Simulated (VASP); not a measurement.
# Band-edge properties of Sb2Au, part 2 of 3

Aim: the gap of Sb2Au, the masses at its band edges and their response to strain. The start is a cell from a database of measured crystal structures.

VASP 6.6.1, plane waves and PAW; the level of theory is named at each step.

Still holding for the runs below: This run has no spin polarisation. Its electron count is odd, so without a moment it is a metal by construction.

So far. Step 3 (Bands on a dense mesh): At 8.9 GPa the cell is away from the equilibrium volume of this level: left free, it would expand.

**4. Bands with spin-orbit coupling**

This step: PBE, spin-orbit coupling; plane waves and PAW (Sb, Au) (VASP 6.6.1).

Spin-orbit coupling can split and shift the band edges, more so for heavy elements, so the bands are solved again with spinors.

Input file INCAR:

```
SYSTEM = Sb2Au
PREC = Accurate
ENCUT = 400
EDIFF = 1E-06
NELM = 100
ISMEAR = 0
SIGMA = 0.02
LREAL = .FALSE.
ALGO = Normal
GGA = PE
LNONCOLLINEAR = .TRUE.
MAGMOM = 0 0 0 0 0 0 0 0 0
NBANDS = 32
GGA_COMPAT = .FALSE.
LASPH = .TRUE.
LSORBIT = .TRUE.
LMAXMIX = 4
LORBIT = 11
LWAVE = .FALSE.
LCHARG = .FALSE.
KPAR = 4
ISIF = 2
```

Input file POSCAR:

```
Sb2Au
1.0
    0.0000000000      3.3280000000      3.3280000000
    3.3280000000      0.0000000000      3.3280000000
    3.3280000000      3.3280000000      0.0000000000
Sb Au
2 1
Direct
    0.2500000000      0.2500000000      0.2500000000
    0.7500000000      0.7500000000      0.7500000000
    0.0000000000      0.0000000000      0.0000000000
```

Input file KPOINTS:

```
Automatic mesh
0
Gamma
8 8 8
0 0 0
```

Input file KPOINTS_OPT:

```
Line mode
16
Line-mode
Reciprocal
  0.00000000   0.00000000   0.00000000 GAMMA
  0.50000000   0.00000000   0.50000000 X

  0.50000000   0.00000000   0.50000000 X
  0.50000000   0.25000000   0.75000000 W

  0.50000000   0.25000000   0.75000000 W
  0.37500000   0.37500000   0.75000000 K

  0.37500000   0.37500000   0.75000000 K
  0.00000000   0.00000000   0.00000000 GAMMA

  0.00000000   0.00000000   0.00000000 GAMMA
  0.50000000   0.50000000   0.50000000 L

  0.50000000   0.50000000   0.50000000 L
  0.62500000   0.25000000   0.62500000 U

  0.62500000   0.25000000   0.62500000 U
  0.50000000   0.25000000   0.75000000 W

  0.50000000   0.25000000   0.75000000 W
  0.50000000   0.50000000   0.50000000 L

  0.50000000   0.50000000   0.50000000 L
  0.37500000   0.37500000   0.75000000 K

  0.62500000   0.25000000   0.62500000 U
  0.50000000   0.00000000   0.50000000 X
```

Potentials, in the order of the species: Sb and Au (PBE family, release 64).

The run is started by

```bash
mpirun -np 4 vasp_ncl
```

The program printed:

```text
[... set-up lines as in an earlier step ...]
 entering main loop
       N       E                     dE             d eps       ncg     rms          rms(c)
DAV:   1     0.101257464817E+03    0.10126E+03   -0.70676E+03  1864   0.899E+02
DAV:   2    -0.642361734126E+01   -0.10768E+03   -0.10194E+03  2136   0.194E+02
DAV:   3    -0.121972481941E+02   -0.57736E+01   -0.56327E+01  2272   0.462E+01
DAV:   4    -0.122721875489E+02   -0.74939E-01   -0.74808E-01  2064   0.572E+00
DAV:   5    -0.122732065537E+02   -0.10190E-02   -0.10190E-02  2264   0.740E-01    0.962E+00
DAV:   6    -0.116443978575E+02    0.62881E+00   -0.36222E+00  2008   0.204E+01    0.810E+00
DAV:   7    -0.115886496085E+02    0.55748E-01   -0.30804E-01  1920   0.565E+00    0.459E+00
DAV:   8    -0.115758711176E+02    0.12778E-01   -0.52614E-02  2080   0.183E+00    0.173E+00
DAV:   9    -0.115728697964E+02    0.30013E-02   -0.79888E-03  2056   0.932E-01    0.203E-01
DAV:  10    -0.115723263101E+02    0.54349E-03   -0.22994E-03  2104   0.471E-01    0.115E-01
DAV:  11    -0.115723885318E+02   -0.62222E-04   -0.33663E-04  2008   0.110E-01    0.792E-02
DAV:  12    -0.115723846386E+02    0.38931E-05   -0.20130E-05  2216   0.436E-02    0.301E-02
DAV:  13    -0.115723855927E+02   -0.95404E-06   -0.16733E-06  1864   0.888E-03
   1 F= -.11572386E+02 E0= -.11572344E+02  d E =-.834717E-04  mag=     0.0000    -0.0000     0.0000
 Start KPOINTS_OPT (optional k-point list driver)
k-point batch [1-29\160]
       N       E                     dE             ncg
DAV:   1     0.518702688717E+04   -0.58406E+04     1856
DAV:   2     0.205284916502E+04   -0.31342E+04     2128
DAV:   3     0.190241366300E+04   -0.15044E+03     2312
DAV:   4     0.190013462958E+04   -0.22790E+01     2136
DAV:   5     0.190009137478E+04   -0.43255E-01     2368
DAV:   6     0.190009051402E+04   -0.86076E-03     2168
DAV:   7     0.190009048294E+04   -0.31080E-04     2392
DAV:   8     0.190009048207E+04   -0.86791E-06     1672
[...]
k-point batch [146-160\160]
       N       E                     dE             ncg
DAV:   1     0.961531942702E+04   -0.56098E+04      960
DAV:   2     0.800557846889E+04   -0.16097E+04     1128
DAV:   3     0.794404891814E+04   -0.61530E+02     1192
DAV:   4     0.794341981640E+04   -0.62910E+00     1112
DAV:   5     0.794340804831E+04   -0.11768E-01     1248
DAV:   6     0.794340773643E+04   -0.31188E-03     1120
DAV:   7     0.794340772478E+04   -0.11651E-04     1240
DAV:   8     0.794340772435E+04   -0.43228E-06      896
```

Elapsed: 88 s, on 4 MPI ranks of Intel Xeon 6975P-C (Granite Rapids), shared host; peak memory 1.4 GiB; 5.2 min of CPU time.

Parts of OUTCAR (step 4):

```text
The static configuration has the point symmetry O_h .

 Found     29 irreducible k-points:

   k-points           NKPTS =     29   k-points in BZ     NKDIM =     29   number of bands    NBANDS=     32

   NELECT =      21.0000    total number of electrons

 E-fermi :   8.9015

 k-point     1 :       0.0000    0.0000    0.0000
  band No.  band energies     occupation
    ...
     18       8.5350      1.00000
     19       8.6048      1.00000
     20       8.6048      1.00000
     21       8.6048      1.00000
     22       8.6048      1.00000
     23       9.7830      0.00000
     24       9.7830      0.00000
     25       9.7830      0.00000
     26       9.7830      0.00000
     27      10.4181      0.00000
    ...

 k-point     2 :       0.1250    0.0000    0.0000
  band No.  band energies     occupation
    ...
     16       7.0622      1.00000
     17       7.9315      1.00000
     18       7.9315      1.00000
     19       8.2480      1.00000
     20       8.2480      1.00000
     21       8.9918      0.00000
     22       8.9918      0.00000
     23       9.3211      0.00000
     24       9.3211      0.00000
     25       9.6860      0.00000
    ...

  Total        3.9982535      3.9982535      3.9982535      0.0000000      0.0000000     -0.0000000
  in kB       86.8962355     86.8962355     86.8962355      0.0000000      0.0000000     -0.0000000
  external PRESSURE =      86.8962355 kB  Pullay stress =       0.0000000 kB

 POSITION                                       TOTAL-FORCE (eV/Angst)
 -----------------------------------------------------------------------------------
      1.66400      1.66400      1.66400        -0.000000      0.000000     -0.000000
      4.99200      4.99200      4.99200         0.000000     -0.000000      0.000000
      0.00000      0.00000      0.00000        -0.000000      0.000000     -0.000000
 -----------------------------------------------------------------------------------
    total drift:                                0.000000     -0.000000     -0.000000

  FREE ENERGIE OF THE ION-ELECTRON SYSTEM (eV)
  ---------------------------------------------------
  free  energy   TOTEN  =       -11.5723855927 eV

  energy  without entropy=      -11.5723021210  energy(sigma->0) =      -11.57234386

 Spin-Orbit-Coupling matrix elements
 Ion:    1  E_soc:     -0.1246701
 Ion:    2  E_soc:     -0.1246701
 Ion:    3  E_soc:     -0.6026055

 total charge
# of ion       s       p       d       tot
------------------------------------------
    1        1.267   1.076   0.045   2.388
    2        1.267   1.076   0.045   2.388
    3        0.623   0.460   8.668   9.751
--------------------------------------------------
tot          3.156   2.611   8.759  14.526

 magnetization (x)
# of ion       s       p       d       tot
------------------------------------------
    1       -0.000   0.000  -0.000   0.000
    2        0.000   0.000  -0.000   0.000
    3       -0.000  -0.000  -0.000  -0.000
--------------------------------------------------
tot         -0.000   0.000  -0.000   0.000

 magnetization (y)
# of ion       s       p       d       tot
------------------------------------------
    1       -0.000   0.000   0.000  -0.000
    2        0.000   0.000   0.000   0.000
    3       -0.000   0.000   0.000  -0.000
--------------------------------------------------
tot          0.000   0.000   0.000   0.000

 magnetization (z)
# of ion       s       p       d       tot
------------------------------------------
    1        0.000   0.000   0.000   0.000
    2        0.000   0.000   0.000   0.000
    3       -0.000  -0.000   0.000  -0.000
--------------------------------------------------
tot         -0.000  -0.000   0.000   0.000

[... 7 parts as in an earlier step ...]

[... 5 further parts left out ...]
```

This step gave:

```yaml
bands: 32
irreducible_k_points: 29
free_energy_toten: -11.57 eV
fermi_energy: 8.902 eV
pressure: 8.690 GPa
```

The spin moment in the PAW sphere vanishes on all atoms.

On-site spin-orbit energy by atom:

```
atom  on-site spin-orbit energy (eV)
 Sb1                          -0.125
 Sb2                          -0.125
 Au3                          -0.603
```

Electronic bands along the path, in eV, zero at the Fermi level; # counts the bands kept:

```
          point    #17    #18    #19    #20   #21   #22   #23   #24
              Γ  -0.30  -0.30  -0.30  -0.30  0.88  0.88  0.88  0.88
0.53 of the way  -3.02  -3.02   0.79   0.79  1.31  1.31  1.90  1.90
              X  -3.55  -3.55   0.34   0.34  3.25  3.25  3.91  3.91
0.47 of the way  -2.75  -2.75   0.87   0.87  1.89  1.89  3.41  3.41
              W  -0.72  -0.72  -0.70  -0.70  2.01  2.01  3.24  3.24
0.47 of the way  -1.77  -1.77   0.40   0.40  1.76  1.76  2.99  2.99
              K  -2.46  -2.46   1.40   1.40  1.64  1.64  2.23  2.23
0.47 of the way  -1.51  -1.51  -1.04  -1.04  0.26  0.26  2.18  2.18
              Γ  -0.30  -0.30  -0.30  -0.30  0.88  0.88  0.88  0.88
0.47 of the way  -1.23  -1.23  -0.34  -0.34  0.35  0.35  0.52  0.52
              L  -2.16  -2.16  -1.56  -1.56  0.11  0.11  0.21  0.21
0.47 of the way  -1.90  -1.90  -0.39  -0.39  0.89  0.89  1.59  1.59
              U  -2.46  -2.46   1.40   1.40  1.64  1.64  2.23  2.23
0.47 of the way  -1.91  -1.91   0.56   0.56  1.72  1.72  2.91  2.91
              W  -0.72  -0.72  -0.70  -0.70  2.01  2.01  3.24  3.24
0.47 of the way  -1.24  -1.24  -0.80  -0.80  1.87  1.87  2.05  2.05
              L  -2.16  -2.16  -1.56  -1.56  0.11  0.11  0.21  0.21
0.53 of the way  -1.97  -1.97  -0.14  -0.14  1.06  1.06  1.90  1.90
              K  -2.46  -2.46   1.40   1.40  1.64  1.64  2.23  2.23
      jump to U  -2.46  -2.46   1.40   1.40  1.64  1.64  2.23  2.23
0.53 of the way  -3.16  -3.16   0.62   0.62  2.70  2.70  3.36  3.36
              X  -3.55  -3.55   0.34   0.34  3.25  3.25  3.91  3.91
```

Of the projections kept (Sb, Au), the largest for each band there; the rest of the weight can lie on other orbitals:

```
point      #17      #18      #19      #20      #21      #22      #23      #24
    Γ  Sb 0.51  Sb 0.51  Sb 0.51  Sb 0.51  Sb 0.72  Sb 0.72  Sb 0.72  Sb 0.72
    X  Au 0.83  Au 0.83  Au 0.74  Au 0.74  Sb 0.87  Sb 0.87  Sb 1.00  Sb 1.00
    W  Sb 0.68  Sb 0.68  Sb 0.62  Sb 0.62  Au 0.56  Au 0.56  Sb 0.99  Sb 0.99
    K  Au 0.62  Au 0.62  Sb 0.74  Sb 0.74  Sb 0.54  Sb 0.54  Sb 0.81  Sb 0.81
    Γ  Sb 0.51  Sb 0.51  Sb 0.51  Sb 0.51  Sb 0.72  Sb 0.72  Sb 0.72  Sb 0.72
    L  Sb 0.78  Sb 0.78  Sb 0.95  Sb 0.95  Sb 0.60  Sb 0.60  Sb 0.50  Sb 0.50
```

**5. Orbitals for bands with HSE06**

This step: PBE; plane waves and PAW (Sb, Au) (VASP 6.6.1).

The hybrid starts from PBE orbitals, which saves many expensive cycles.

Input file INCAR:

```
SYSTEM = Sb2Au
PREC = Accurate
ENCUT = 400
EDIFF = 1E-05
NELM = 100
ISMEAR = 0
SIGMA = 0.02
LREAL = .FALSE.
ALGO = Normal
GGA = PE
NBANDS = 16
LASPH = .TRUE.
LORBIT = 11
LWAVE = .TRUE.
LCHARG = .FALSE.
KPAR = 4
```

POSCAR is that of step 4.

Input file KPOINTS:

```
Automatic mesh
0
Gamma
4 4 4
0 0 0
```

The run is started by

```bash
mpirun -np 4 vasp_std
```

The program printed:

```text
[... set-up lines as in an earlier step ...]
 entering main loop
       N       E                     dE             d eps       ncg     rms          rms(c)
DAV:   1     0.942294277408E+02    0.94229E+02   -0.69437E+03   256   0.846E+02
DAV:   2    -0.886709446605E+01   -0.10310E+03   -0.10032E+03   336   0.183E+02
DAV:   3    -0.118448590247E+02   -0.29778E+01   -0.29619E+01   312   0.367E+01
DAV:   4    -0.118646915765E+02   -0.19833E-01   -0.19689E-01   312   0.340E+00
DAV:   5    -0.118650317674E+02   -0.34019E-03   -0.33996E-03   336   0.402E-01    0.834E+00
DAV:   6    -0.112668529942E+02    0.59818E+00   -0.38439E+00   272   0.184E+01    0.704E+00
DAV:   7    -0.112190259282E+02    0.47827E-01   -0.24848E-01   264   0.476E+00    0.394E+00
DAV:   8    -0.112073929999E+02    0.11633E-01   -0.43029E-02   304   0.147E+00    0.343E-01
DAV:   9    -0.112049790770E+02    0.24139E-02   -0.10594E-02   304   0.107E+00    0.129E-01
DAV:  10    -0.112050705319E+02   -0.91455E-04   -0.65324E-04   296   0.154E-01    0.428E-02
DAV:  11    -0.112050741681E+02   -0.36363E-05   -0.22307E-05   240   0.412E-02
   1 F= -.11205074E+02 E0= -.11204512E+02  d E =-.112351E-02
 writing wavefunctions
```

The job ended after 2.8 s (4 MPI ranks; peak memory 0.65 GiB; 8.1 s of CPU time).

Parts of OUTCAR (step 5):

```text
   k-points           NKPTS =      8   k-points in BZ     NKDIM =      8   number of bands    NBANDS=     16

   NELECT =      21.0000    total number of electrons

 E-fermi :   9.0350

 k-point     1 :       0.0000    0.0000    0.0000
  band No.  band energies     occupation
    ...
      6       3.4360      2.00000
      7       3.4360      2.00000
      8       8.5419      2.00000
      9       8.5419      2.00000
     10       8.5419      2.00000
     11       9.3880      0.00000
     12       9.3880      0.00000
     13       9.3880      0.00000
     14      10.4120      0.00000
     15      11.4135      0.00000
    ...

  Total        4.1608096      4.1608096      4.1608096      0.0000000     -0.0000000      0.0000000
  in kB       90.4291562     90.4291562     90.4291562      0.0000000     -0.0000000      0.0000000
  external PRESSURE =      90.4291562 kB  Pullay stress =       0.0000000 kB

 POSITION                                       TOTAL-FORCE (eV/Angst)
 -----------------------------------------------------------------------------------
      1.66400      1.66400      1.66400         0.000000      0.000000      0.000000
      4.99200      4.99200      4.99200        -0.000000     -0.000000     -0.000000
      0.00000      0.00000      0.00000         0.000000      0.000000      0.000000
 -----------------------------------------------------------------------------------
    total drift:                                0.000000     -0.000000      0.000000

  FREE ENERGIE OF THE ION-ELECTRON SYSTEM (eV)
  ---------------------------------------------------
  free  energy   TOTEN  =       -11.2050741681 eV

  energy  without entropy=      -11.2039506583  energy(sigma->0) =      -11.20451241

[... 6 parts as in an earlier step ...]

[... 10 further parts left out ...]
```

The k-mesh is coarse for a metal.

This step gave:

| Item | Value |
| --- | --- |
| SCF cycles | 11 |
| bands | 16 |
| irreducible k-points | 8 |
| free energy (TOTEN) | -11.21 eV |
| energy at zero smearing | -11.20 eV |
| Fermi energy | 9.035 eV |
| pressure | 9.043 GPa |

The run ends at a pressure of 9.04 GPa.

[end of part 2 of 3]

[Lines on the potential files, build, host, timing and source positions are cut from VASP's logs without a mark.]

[Logs are printed without paths, hosts, clocks, repeated set-up lines and the standing remarks that a program may print on its own settings, such as how far it seeks lower states.]

[Hosts, paths, dates, database ids (printed as entryN), source tags and the programs' standing remarks are cut or masked in the printed files.]

[In band tables of VASP the shares of atoms and orbitals are scaled to a sum of 1 inside the atoms' spheres.]
